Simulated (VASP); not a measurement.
Crystal: LaZn.

```
La Zn
1.0
     3.67345    0.00000    0.00000
     0.00000    3.67345    0.00000
     0.00000    0.00000    3.67345
La Zn
1 1
Direct
  0.50000 0.50000 0.50000
  0.00000 0.00000 0.00000
```

The cell isn't the ideal one: cell and atoms relaxed from 0.94 times the given volume.

- Program: VASP 6.6.1
- Task: relaxation of cell and atoms
- Functional: PBE
- Potentials or basis: VASP PAW PBE potentials, release 64 (La, Zn)
- Cutoff: 600 eV
- k mesh: 9 × 9 × 9
- Occupations: fermi-dirac, width 0.05 eV
- Spin: no spin polarisation

At the start: pressure 4.1 GPa; volume 24.79 Å³/atom.

Question: Where does the relaxation end?

Answer: Over 3 steps the energy falls by 23.2 meV/atom and the volume is 26.72 Å³/atom (+7.8 %); space group Pm-3m (No. 221, to 0.05 Å).

Step by step:
| step | energy change (eV) | largest force (eV/Å) | pressure (GPa) | volume (Å³) |
| --- | --- | --- | --- | --- |
| 1 | 0.0000 | 0.0000 | 4.07 | 49.57 |
| 2 | -0.0447 | 0.0000 | -0.66 | 54.23 |
| 3 | -0.0464 | 0.0000 | 0.01 | 53.43 |

Final structure:
```yaml
crystal:
  lattice:
    - [3.76652, 0.00000, 0.00000]
    - [0.00000, 3.76652, 0.00000]
    - [0.00000, 0.00000, 3.76652]
  atoms:
    - { symbol: La, position: [0.50000, 0.50000, 0.50000] }
    - { symbol: Zn, position: [0.00000, 0.00000, 0.00000] }
```

Run time: the PBE cell relaxation behind this (2 atoms in its input) took 77 s of wall time on one MPI rank of AMD EPYC 7R13 (Zen 3). The command was `mpirun -np 1 vasp_std > vasp.out`. The host was shared with other jobs, which can slow a run.
